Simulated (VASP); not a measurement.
# TiNCl: cell size against the level of theory, part 2 of 4

How close do the usual functionals, with and without dispersion, come to the cell of TiNCl? The start is a cell from a database of measured crystal structures.

VASP 6.6.1, plane waves and PAW; the level of theory is named at each step.

So far. Step 2 (Relaxation with LDA): It ends with a largest force of 0.004 eV/Å and a pressure of -0.04 GPa. The volume lies -5.7 % from that of the database's start, which holds the thermal and zero-point expansion of its experiment. LDA is known to overbind. The conventional cell has a = 3.209, b = 3.896 and c = 7.546 Å.

## 3. Relaxation with PBEsol

This step: PBEsol; plane waves and PAW (Ti_sv, N, Cl) (VASP 6.6.1).

PBEsol restores the gradient expansion of exchange and is tuned for the cells of solids.

Contents of INCAR:

```
SYSTEM = TiNCl
PREC = Accurate
ENCUT = 560
EDIFF = 1E-06
NELM = 100
ISMEAR = -1
SIGMA = 0.05
LREAL = .FALSE.
ALGO = Normal
GGA = PS
NBANDS = 30
LASPH = .TRUE.
LORBIT = 11
LWAVE = .FALSE.
LCHARG = .FALSE.
KPAR = 4
IBRION = 2
NSW = 60
ISIF = 3
EDIFFG = -0.01
```

Contents of POSCAR:

```
TiNCl
1.0
    3.2580000000      0.0000000000      0.0000000000
    0.0000000000      3.9370000000      0.0000000000
    0.0000000000      0.0000000000      7.8030000000
Ti N Cl
2 2 2
Direct
    0.0000000000      0.5000000000      0.1000000000
    0.5000000000      0.0000000000      0.9000000000
    0.5000000000      0.5000000000      0.9500000000
    0.0000000000      0.0000000000      0.0500000000
    0.5000000000      0.5000000000      0.3300000000
    0.0000000000      0.0000000000      0.6700000000
```

Contents of KPOINTS:

```
Automatic mesh
0
Gamma
7 6 3
0 0 0
```

Potentials, in the order of the species: Ti_sv, N and Cl (PBE family, release 64).

Command:

```sh
mpirun -np 4 vasp_std
```

Output:

```text
[banner, memory and clock lines left out]
running    4 mpi-ranks, on    1 nodes
 distrk:  each k-point on    1 cores,    4 groups
 distr:  one band on    1 cores,    1 groups

 POSCAR found type information on POSCAR TiN Cl
 POSCAR found :  3 types and       6 ions
 [... a notice as in an earlier step ...]

 LDA part: xc-table for (Slater+PW92), standard interpolation
 POSCAR, INCAR and KPOINTS ok, starting setup
 FFT: planning ... GRIDC
 FFT: planning ... GRID_SOFT
 FFT: planning ... GRID
 WAVECAR not read
 entering main loop
       N       E                     dE             d eps       ncg     rms          rms(c)
DAV:   1     0.614523673710E+03    0.61452E+03   -0.24302E+04  1920   0.178E+03
DAV:   2     0.439619729028E+02   -0.57056E+03   -0.54779E+03  1990   0.515E+02
DAV:   3    -0.541670053066E+02   -0.98129E+02   -0.94760E+02  3190   0.179E+02
DAV:   4    -0.610357612781E+02   -0.68688E+01   -0.68553E+01  2860   0.466E+01
DAV:   5    -0.614386791162E+02   -0.40292E+00   -0.40285E+00  2654   0.955E+00    0.286E+01
DAV:   6    -0.491063192113E+02    0.12332E+02   -0.10189E+02  2480   0.786E+01    0.130E+01
DAV:   7    -0.480376223283E+02    0.10687E+01   -0.23062E+01  2536   0.366E+01    0.851E+00
DAV:   8    -0.477085058637E+02    0.32912E+00   -0.42064E+00  2476   0.174E+01    0.319E+00
DAV:   9    -0.476405887542E+02    0.67917E-01   -0.40420E-01  2938   0.498E+00    0.154E+00
DAV:  10    -0.476296223990E+02    0.10966E-01   -0.20295E-01  2470   0.378E+00    0.687E-01
DAV:  11    -0.476263316446E+02    0.32908E-02   -0.24836E-02  2472   0.124E+00    0.122E-01
DAV:  12    -0.476263657412E+02   -0.34097E-04   -0.12267E-03  2760   0.283E-01    0.691E-02
DAV:  13    -0.476264310085E+02   -0.65267E-04   -0.29584E-04  2568   0.127E-01    0.306E-02
DAV:  14    -0.476264306076E+02    0.40087E-06   -0.30459E-05  2816   0.450E-02    0.116E-02
DAV:  15    -0.476264345384E+02   -0.39308E-05   -0.12310E-05  2166   0.241E-02    0.244E-03
DAV:  16    -0.476264351639E+02   -0.62550E-06   -0.10760E-06   972   0.853E-03
   1 F= -.47626435E+02 E0= -.47626372E+02  d E =-.476264E+02
 curvature:   0.00 expect dE= 0.000E+00 dE for cont linesearch  0.000E+00
 trial: gam= 0.00000 g(F)=  0.437E-01 g(S)=  0.303E-01 ort = 0.000E+00 (trialstep = 0.100E+01)
 search vector abs. value=  0.740E-01
 bond charge predicted
       N       E                     dE             d eps       ncg     rms          rms(c)
DAV:   1    -0.476670157058E+02   -0.40581E-01   -0.12966E+01  2560   0.558E+01    0.382E+00
DAV:   2    -0.476569100540E+02    0.10106E-01   -0.18241E+00  1992   0.116E+01    0.164E+00
DAV:   3    -0.476241799709E+02    0.32730E-01   -0.20941E-01  2688   0.288E+00    0.699E-01
DAV:   4    -0.476248243987E+02   -0.64443E-03   -0.65530E-02  3008   0.179E+00    0.516E-01
DAV:   5    -0.476257017657E+02   -0.87737E-03   -0.61530E-03  2648   0.708E-01    0.294E-01
DAV:   6    -0.476282187516E+02   -0.25170E-02   -0.35008E-03  3042   0.341E-01    0.801E-02
DAV:   7    -0.476284529410E+02   -0.23419E-03   -0.10368E-03  2774   0.167E-01    0.303E-02
DAV:   8    -0.476284621040E+02   -0.91630E-05   -0.76059E-05  2556   0.518E-02    0.128E-02
DAV:   9    -0.476284618838E+02    0.22019E-06   -0.41380E-06  1998   0.163E-02
   2 F= -.47628462E+02 E0= -.47628356E+02  d E =-.202672E-02
[... from here on, the cycles between the ionic steps are left out ...]
   3 F= -.47645927E+02 E0= -.47645846E+02  d E =-.194922E-01
   4 F= -.47647286E+02 E0= -.47647204E+02  d E =-.135898E-02
   5 F= -.47647286E+02 E0= -.47647204E+02  d E =-.135864E-02
   6 F= -.47647776E+02 E0= -.47647694E+02  d E =-.489819E-03
   7 F= -.47647836E+02 E0= -.47647754E+02  d E =-.550079E-03
   8 F= -.47648213E+02 E0= -.47648130E+02  d E =-.376498E-03
   9 F= -.47649267E+02 E0= -.47649186E+02  d E =-.143125E-02
  10 F= -.47650831E+02 E0= -.47650750E+02  d E =-.299449E-02
  11 F= -.47651972E+02 E0= -.47651893E+02  d E =-.413583E-02
  12 F= -.47652986E+02 E0= -.47652903E+02  d E =-.101435E-02
  13 F= -.47653118E+02 E0= -.47653032E+02  d E =-.114592E-02
  14 F= -.47653668E+02 E0= -.47653581E+02  d E =-.549847E-03
  15 F= -.47654063E+02 E0= -.47653974E+02  d E =-.944721E-03
  16 F= -.47654373E+02 E0= -.47654286E+02  d E =-.310807E-03
  17 F= -.47654399E+02 E0= -.47654313E+02  d E =-.336149E-03
  18 F= -.47654529E+02 E0= -.47654447E+02  d E =-.130337E-03
  19 F= -.47654531E+02 E0= -.47654448E+02  d E =-.132555E-03
  20 F= -.47654529E+02 E0= -.47654446E+02  d E =-.130682E-03
 curvature:  -1.12 expect dE=-0.835E-04 dE for cont linesearch -0.104E-06
 trial: gam=-0.06353 g(F)=  0.319E-04 g(S)=  0.426E-04 ort =-0.115E-04 (trialstep = 0.775E+00)
 search vector abs. value=  0.817E-04
 bond charge predicted
       N       E                     dE             d eps       ncg     rms          rms(c)
DAV:   1    -0.476546145024E+02   -0.85492E-04   -0.90350E-03  1920   0.763E-01    0.545E-02
DAV:   2    -0.476545910867E+02    0.23416E-04   -0.48927E-04  2134   0.191E-01    0.325E-02
DAV:   3    -0.476545673253E+02    0.23761E-04   -0.54969E-05  2210   0.621E-02    0.130E-02
DAV:   4    -0.476545641644E+02    0.31609E-05   -0.15329E-05  2618   0.335E-02    0.413E-03
DAV:   5    -0.476545642513E+02   -0.86935E-07   -0.19618E-06  1296   0.132E-02
  21 F= -.47654564E+02 E0= -.47654481E+02  d E =-.349047E-04
 trial-energy change:   -0.000035  1 .order   -0.000034   -0.000058   -0.000010
 step:   0.9290(harm=  0.9290)  dis= 0.00094  next Energy=   -47.654564 (dE=-0.349E-04)
 reached required accuracy - stopping structural energy minimisation
```

Elapsed: 3 min, on 4 MPI ranks of AMD EPYC 9R45, shared host; peak memory 1.1 GiB; 12 min of CPU time.

OUTCAR, selected parts (step 3):

```text
 Found     32 irreducible k-points:

   NELECT =      48.0000    total number of electrons

 E-fermi :   3.7027

 k-point     1 :       0.0000    0.0000    0.0000
  band No.  band energies     occupation
    ...
     20       1.0721      2.00000
     21       1.5687      2.00000
     22       1.6166      2.00000
     23       2.5688      2.00000
     24       3.4444      1.98866
     25       3.9610      0.01135
     26       5.2047      0.00000
     27       5.5344      0.00000
     28       5.7410      0.00000
     29       5.7862      0.00000
    ...

 k-point     2 :       0.1429    0.0000    0.0000
  band No.  band energies     occupation
    ...
     20       1.0405      2.00000
     21       1.0971      2.00000
     22       1.7838      2.00000
     23       1.9107      2.00000
     24       2.5893      2.00000
     25       4.6904      0.00000
     26       5.4455      0.00000
     27       5.5214      0.00000
     28       5.7910      0.00000
     29       5.8818      0.00000
    ...

  Total       -0.0001500     -0.0025324      0.0190488      0.0000000      0.0000000      0.0000000
  in kB       -0.0023319     -0.0393683      0.2961298      0.0000000      0.0000000      0.0000000
  external PRESSURE =       0.0848099 kB  Pullay stress =       0.0000000 kB

  energy-cutoff  :      560.00
  volume of cell :      103.06
      direct lattice vectors                 reciprocal lattice vectors
     3.234694636  0.000000000  0.000000000     0.309148192  0.000000000  0.000000000
     0.000000000  3.925599073  0.000000000     0.000000000  0.254738189  0.000000000
     0.000000000  0.000000000  8.116258588     0.000000000  0.000000000  0.123209480

 POSITION                                       TOTAL-FORCE (eV/Angst)
 -----------------------------------------------------------------------------------
      0.00000      1.96280      0.76197         0.000000      0.000000      0.001914
      1.61735      0.00000      7.35429         0.000000      0.000000     -0.001914
      1.61735      1.96280      7.73061         0.000000      0.000000     -0.005984
      0.00000      0.00000      0.38565         0.000000      0.000000      0.005984
      1.61735      1.96280      2.58369         0.000000      0.000000     -0.006326
      0.00000      0.00000      5.53257         0.000000      0.000000      0.006326
 -----------------------------------------------------------------------------------
    total drift:                                0.000000     -0.000000      0.000000

  FREE ENERGIE OF THE ION-ELECTRON SYSTEM (eV)
  ---------------------------------------------------
  free  energy   TOTEN  =       -47.6545642513 eV

  energy  without entropy=      -47.6543976456  energy(sigma->0) =      -47.65448095

 total charge
# of ion       s       p       d       tot
------------------------------------------
    1        2.214   6.263   1.881  10.358
    2        2.214   6.263   1.881  10.358
    3        1.269   2.478   0.000   3.747
    4        1.269   2.478   0.000   3.747
    5        1.595   3.503   0.000   5.098
    6        1.595   3.503   0.000   5.098
--------------------------------------------------
tot         10.155  24.488   3.762  38.405

[... 9 parts as in an earlier step ...]

[... 5 further parts left out ...]
```

CONTCAR:

```
TiNCl
   1.00000000000000
     3.2346946362515454    0.0000000000000000    0.0000000000000000
     0.0000000000000000    3.9255990728669392    0.0000000000000000
     0.0000000000000000    0.0000000000000000    8.1162585878107301
  Ti              N               Cl
     2     2     2
Direct
     0.0000000000000000    0.5000000000000000    0.0938823495517332
     0.5000000000000000    0.0000000000000000    0.9061176504482669
     0.5000000000000000    0.5000000000000000    0.9524838563438750
     0.0000000000000000    0.0000000000000000    0.0475161436561248
     0.5000000000000000    0.5000000000000000    0.3183351148074487
     0.0000000000000000    0.0000000000000000    0.6816648851925513
```

The bonds form layers, held to each other by dispersion, which PBEsol lacks, so the spacing between them is unreliable. The PAW data sets were made with PBE, which is usual practice but a small mismatch for other functionals.

Step by step:

```csv
step,energy less that of the first step (eV),largest force (eV/Å),pressure (GPa),volume (Å³)
1,0.0000,0.6396,-1.48,100.09
2,-0.0020,0.4955,2.37,97.87
3,-0.0195,0.0656,0.43,98.93
4,-0.0209,0.0793,-0.05,99.42
5,-0.0209,0.0797,-0.07,99.42
6,-0.0213,0.0550,0.03,99.47
7,-0.0214,0.0387,0.10,99.51
8,-0.0218,0.0362,0.11,99.61
9,-0.0228,0.0266,0.10,99.92
10,-0.0244,0.0425,0.07,100.54
11,-0.0255,0.0776,0.04,101.77
12,-0.0266,0.0636,0.06,102.04
13,-0.0267,0.0692,0.05,102.20
14,-0.0272,0.0565,0.02,102.41
15,-0.0276,0.0309,-0.05,102.82
16,-0.0279,0.0163,0.07,102.87
17,-0.0280,0.0236,0.14,102.90
18,-0.0281,0.0169,0.00,103.12
19,-0.0281,0.0174,-0.01,103.09
20,-0.0281,0.0178,0.01,103.07
21,-0.0281,0.0063,0.01,103.06
```

```csv
"conventional cell, symmetrised",before,after,change
a (Å),3.258,3.235,-0.7 %
b (Å),3.937,3.926,-0.3 %
c (Å),7.803,8.116,+4.0 %
volume (Å³/atom),16.68,17.18,+3.0 %
```

The atoms that moved most (Å, as changes of fractional coordinates times the final cell):

```csv
atom,dx,dy,dz,length
Cl5,0.000,0.000,-0.095,0.095
Cl6,0.000,0.000,0.095,0.095
Ti2,0.000,0.000,0.050,0.050
Ti1,0.000,0.000,-0.050,0.050
N3,0.000,0.000,0.020,0.020
N4,0.000,0.000,-0.020,0.020
```

Final coordinates:

```cif
data_structure
_symmetry_space_group_name_H-M 'P 1'
_symmetry_Int_Tables_number 1
_cell_length_a 3.2347
_cell_length_b 3.9256
_cell_length_c 8.1163
_cell_angle_alpha 90.000
_cell_angle_beta 90.000
_cell_angle_gamma 90.000
_cell_volume 103.06
loop_
_atom_site_label
_atom_site_type_symbol
_atom_site_fract_x
_atom_site_fract_y
_atom_site_fract_z
_atom_site_occupancy
Ti1 Ti 0.00000 0.50000 0.09388 1
Ti2 Ti 0.50000 0.00000 0.90612 1
N3 N 0.50000 0.50000 0.95248 1
N4 N 0.00000 0.00000 0.04752 1
Cl5 Cl 0.50000 0.50000 0.31834 1
Cl6 Cl 0.00000 0.00000 0.68166 1
```

This step gave:

| Quantity | Value |
| --- | --- |
| free energy (TOTEN) | -47.65 eV |
| energy at zero smearing | -47.65 eV |
| Fermi energy | 3.703 eV |
| pressure | 0.008481 GPa |
| SCF cycles over all ionic steps | 159 |
| gap on the k-mesh | 0.5166 eV |
| least direct gap on the k-mesh | 0.5166 eV |

It ends at 17.18 Å³/atom, +3.0 % from the start, with 0.01 GPa left. The conventional cell has a = 3.235, b = 3.926 and c = 8.116 Å.

## 4. Relaxation with r2SCAN

This step: r2SCAN; plane waves and PAW (Ti_sv, N, Cl) (VASP 6.6.1).

r2SCAN adds the kinetic-energy density, costs more than a GGA and is run with LASPH.

INCAR, as its differences from that of step 3:

```diff
@@ -9,5 +9,5 @@
 ALGO = Normal
-GGA = PS
+METAGGA = R2SCAN
+LASPH = .TRUE.
 NBANDS = 30
-LASPH = .TRUE.
 LORBIT = 11
```

POSCAR is that of step 3.

KPOINTS is that of step 3.

Command:

```sh
mpirun -np 4 vasp_std
```

Output:

```text
[banner, memory and clock lines left out]
running    4 mpi-ranks, on    1 nodes
[...]
[... a notice as in an earlier step ...]

 LDA part: xc-table for (None), standard interpolation
 POSCAR, INCAR and KPOINTS ok, starting setup
[...]
entering main loop
       N       E                     dE             d eps       ncg     rms          rms(c)
DAV:   1     0.607053528563E+03    0.60705E+03   -0.24678E+04  1920   0.182E+03
DAV:   2     0.153024947077E+02   -0.59175E+03   -0.56881E+03  1986   0.531E+02
DAV:   3    -0.861267332293E+02   -0.10143E+03   -0.98260E+02  3172   0.186E+02
DAV:   4    -0.938894786814E+02   -0.77627E+01   -0.77444E+01  2906   0.490E+01
[...]
DAV:  14    -0.672261682780E+02    0.25109E-04   -0.99224E-05  2418   0.707E-02    0.135E-02
DAV:  15    -0.672261681338E+02    0.14418E-06   -0.25205E-05  2642   0.356E-02    0.729E-03
DAV:  16    -0.672261672622E+02    0.87154E-06   -0.37220E-06  1840   0.166E-02
   1 F= -.67226167E+02 E0= -.67226165E+02  d E =-.672262E+02
[... from here on, the cycles between the ionic steps are left out ...]
   2 F= -.67234119E+02 E0= -.67234117E+02  d E =-.795215E-02
   3 F= -.67240425E+02 E0= -.67240422E+02  d E =-.142573E-01
   5 F= -.67242469E+02 E0= -.67242467E+02  d E =-.204483E-02
   7 F= -.67243399E+02 E0= -.67243396E+02  d E =-.929089E-03
   9 F= -.67245317E+02 E0= -.67245315E+02  d E =-.191861E-02
  11 F= -.67246545E+02 E0= -.67246542E+02  d E =-.122765E-02
  13 F= -.67247347E+02 E0= -.67247345E+02  d E =-.802665E-03
  15 F= -.67247499E+02 E0= -.67247497E+02  d E =-.954591E-03
  17 F= -.67247854E+02 E0= -.67247851E+02  d E =-.354328E-03
  19 F= -.67247969E+02 E0= -.67247966E+02  d E =-.115303E-03
  21 F= -.67248092E+02 E0= -.67248089E+02  d E =-.122584E-03
  23 F= -.67248144E+02 E0= -.67248141E+02  d E =-.520381E-04
  24 F= -.67248166E+02 E0= -.67248163E+02  d E =-.223512E-04
  25 F= -.67248171E+02 E0= -.67248168E+02  d E =-.272246E-04
[...]
reached required accuracy - stopping structural energy minimisation
```

It took 13 min on 4 MPI ranks; peak memory 1.1 GiB.

From OUTCAR (step 4):

```text
  Total        0.0475141      0.0007800      0.0171465      0.0000000      0.0000000      0.0000000
  in kB        0.7357160      0.0120773      0.2654988      0.0000000      0.0000000      0.0000000
  external PRESSURE =       0.3377641 kB  Pullay stress =       0.0000000 kB

 POSITION                                       TOTAL-FORCE (eV/Angst)
 -----------------------------------------------------------------------------------
      0.00000      1.96865      0.77670         0.000000      0.000000     -0.008512
      1.63159      0.00000      7.27677         0.000000      0.000000      0.008512
      1.63159      1.96865      7.68086         0.000000      0.000000     -0.007385
      0.00000      0.00000      0.37261         0.000000      0.000000      0.007385
      1.63159      1.96865      2.60824         0.000000      0.000000     -0.008809
      0.00000      0.00000      5.44523         0.000000      0.000000      0.008809
 -----------------------------------------------------------------------------------
    total drift:                                0.000000     -0.000000      0.000000

  FREE ENERGIE OF THE ION-ELECTRON SYSTEM (eV)
  ---------------------------------------------------
  free  energy   TOTEN  =       -67.2481708574 eV

  energy  without entropy=      -67.2481658592  energy(sigma->0) =      -67.24816836

[... 2 parts as in an earlier step ...]

[... 2 further parts left out ...]
[key lines of the parts left out:]
E-fermi :   3.7083
```

The bonds form layers, held to each other by dispersion, which r2SCAN holds only at short range, so the spacing between them may come out too wide.

Relaxation path (22 of 25):

```csv
step,energy less that of the first step (eV),largest force (eV/Å),pressure (GPa),volume (Å³)
1,0.0000,0.4496,1.04,100.09
2,-0.0080,0.2957,-0.72,101.67
3,-0.0143,0.1490,-0.05,101.03
4,-0.0162,0.0587,0.19,101.06
6,-0.0172,0.0517,-0.09,101.53
7,-0.0172,0.0516,-0.20,101.66
8,-0.0181,0.0505,-0.15,101.78
9,-0.0191,0.0474,-0.01,102.12
10,-0.0196,0.0397,0.08,102.15
11,-0.0204,0.0414,0.39,102.25
12,-0.0206,0.0319,0.32,102.35
14,-0.0211,0.0557,-0.40,103.30
15,-0.0213,0.0393,-0.16,102.97
16,-0.0215,0.0283,-0.13,103.05
17,-0.0217,0.0364,-0.09,103.31
18,-0.0218,0.0222,0.02,103.25
19,-0.0218,0.0147,0.08,103.21
20,-0.0219,0.0113,0.09,103.25
22,-0.0220,0.0122,-0.01,103.42
23,-0.0220,0.0118,0.00,103.42
24,-0.0220,0.0107,0.01,103.44
25,-0.0220,0.0088,0.03,103.47
```

```csv
"conventional cell, symmetrised",before,after,change
a (Å),3.258,3.263,+0.2 %
b (Å),3.937,3.937,+0.0 %
c (Å),7.803,8.053,+3.2 %
volume (Å³/atom),16.68,17.25,+3.4 %
```

The atoms that moved most (Å, as changes of fractional coordinates times the final cell):

```csv
atom,dx,dy,dz,length
Cl6,0.000,0.000,0.049,0.049
Cl5,0.000,0.000,-0.049,0.049
N3,0.000,0.000,0.030,0.030
N4,0.000,0.000,-0.030,0.030
Ti1,0.000,0.000,-0.029,0.029
Ti2,0.000,0.000,0.029,0.029
```

The relaxed structure:

```cif
data_structure
_symmetry_space_group_name_H-M 'P 1'
_symmetry_Int_Tables_number 1
_cell_length_a 3.2632
_cell_length_b 3.9373
_cell_length_c 8.0535
_cell_angle_alpha 90.000
_cell_angle_beta 90.000
_cell_angle_gamma 90.000
_cell_volume 103.47
loop_
_atom_site_label
_atom_site_type_symbol
_atom_site_fract_x
_atom_site_fract_y
_atom_site_fract_z
_atom_site_occupancy
Ti1 Ti 0.00000 0.50000 0.09644 1
Ti2 Ti 0.50000 0.00000 0.90356 1
N3 N 0.50000 0.50000 0.95373 1
N4 N 0.00000 0.00000 0.04627 1
Cl5 Cl 0.50000 0.50000 0.32387 1
Cl6 Cl 0.00000 0.00000 0.67613 1
```

It ends at 17.25 Å³/atom, +3.4 % from the start, with 0.03 GPa left. The conventional cell has a = 3.263, b = 3.937 and c = 8.053 Å.

[end of part 2 of 4]

[Lines on the potential files, build, host, timing and source positions are cut from VASP's logs without a mark.]

[Logs are printed without paths, hosts, clocks, repeated set-up lines and the standing remarks that a program may print on its own settings, such as how far it seeks lower states.]

[Hosts, paths, dates, database ids (printed as entryN), source tags and the programs' standing remarks are cut or masked in the printed files.]

[A measured line is paired with the nearest computed mode of its activity, which favours agreement.]

[In band tables of VASP the shares of atoms and orbitals are scaled to a sum of 1 inside the atoms' spheres.]
